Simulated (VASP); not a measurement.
**CoS: equation of state with PBE**

Crystal: CoS.

```
Co S
1.0
     3.62338    0.00000    0.00000
     0.00000    3.62338    0.00000
     0.00000    0.00000    5.01289
Co S
2 2
Direct
  0.50000 0.50000 0.00000
  0.00000 0.00000 0.00000
  0.00000 0.50000 0.23491
  0.50000 0.00000 0.76509
```

Measurements of this composition are mostly on another form, of space group No. 194.

```json
{
  "Program": "VASP 6.6.1",
  "Task": "equation of state",
  "Functional": "PBE",
  "Potentials or basis": "VASP PAW PBE potentials, release 64 (Co, S)",
  "Cutoff": "520 eV",
  "k mesh": "7 × 7 × 6",
  "Occupations": "fermi-dirac, width 0.05 eV",
  "Spin": "collinear spin, ferromagnetic start",
  "Starting moments": "[2.0, 2.0, 0.0, 0.0] μB",
  "Further INCAR settings": "ALGO = Normal; EDIFF = 1e-07; NBANDS = 27"
}
```

```
Equilibrium volume                        : 16.86 Å³/atom
Bulk modulus at fixed shape and positions : 114 GPa
Pressure derivative of the bulk modulus   : 4.7
```

Energy against volume, from the lowest point:
| volume (Å³/atom) | energy (meV/atom) |
| --- | --- |
| 15.466 | 48.23 |
| 15.795 | 26.98 |
| 16.124 | 12.31 |
| 16.453 | 3.53 |
| 16.782 | 0.00 |
| 17.111 | 1.17 |
| 17.441 | 6.54 |

All runs of the series together: 11 min on 1 thread of Intel(R) Xeon(R) Platinum 8559C (Emerald Rapids) (shared host).

Caveat: the cell was scaled at fixed shape and fractional positions, which overstates the stiffness of a crystal with free parameters, most of all of layers and chains.
